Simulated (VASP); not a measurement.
# RbBi under changes of volume

One of the cells (43.202 Å³/atom); the others are scaled copies at fixed shape and fractional positions:

```
CELL_PARAMETERS angstrom
4.71630 0.00000 0.00000
0.00000 4.71630 0.00000
0.00000 0.00000 3.88444
ATOMIC_POSITIONS crystal
Bi 0.00000 0.00000 0.00000
Rb 0.50000 0.50000 0.50000
```

The cell comes from a database or a generator and needn't be the stable form of this composition.

* Program: VASP 6.6.1
* Functional: PBE
* Potentials or basis: VASP PAW PBE potentials, release 64 (Bi_d, Rb_sv)
* Cutoff: 520 eV
* k mesh: 6 × 6 × 7
* Occupations: fermi-dirac, width 0.05 eV
* Spin: no spin polarisation

```tsv
volume (Å³/atom)	energy over the lowest point (meV/atom)	pressure (GPa)
39.813	?	?
40.660	0.79	0.3
41.507	0.00	-0.1
43.202	3.50	-0.6
44.049	7.44	-0.9
44.896	12.64	-1.1
```

Task: What does the run at 39.813 Å³/atom give?

Result: Energy over the lowest point 3.55 meV/atom; pressure 0.7 GPa.

Worked out: A Birch-Murnaghan fit of order 3 (a polynomial in V^(-2/3)) to the other rows has its minimum at 41.45 Å³/atom with B0 = V·E''(V) = 16.3 GPa and B' = 4.4 at fixed shape and positions, which overstates the stiffness. It gives 3.54 meV/atom at 39.813 Å³/atom, against the run's 3.55, and -dE/dV = 0.7 GPa, against 0.7.

Energies are extrapolated to zero smearing.

Run times: 6 timed runs behind this (PBE equation of state; inputs of 2 atoms) took 26 to 29 s of wall time each (median 29 s), on one MPI rank of AMD EPYC 9R45 (Zen 5). Launch command: `mpirun -np 1 vasp_std > vasp.out`. The hosts were shared, so the times are rough.
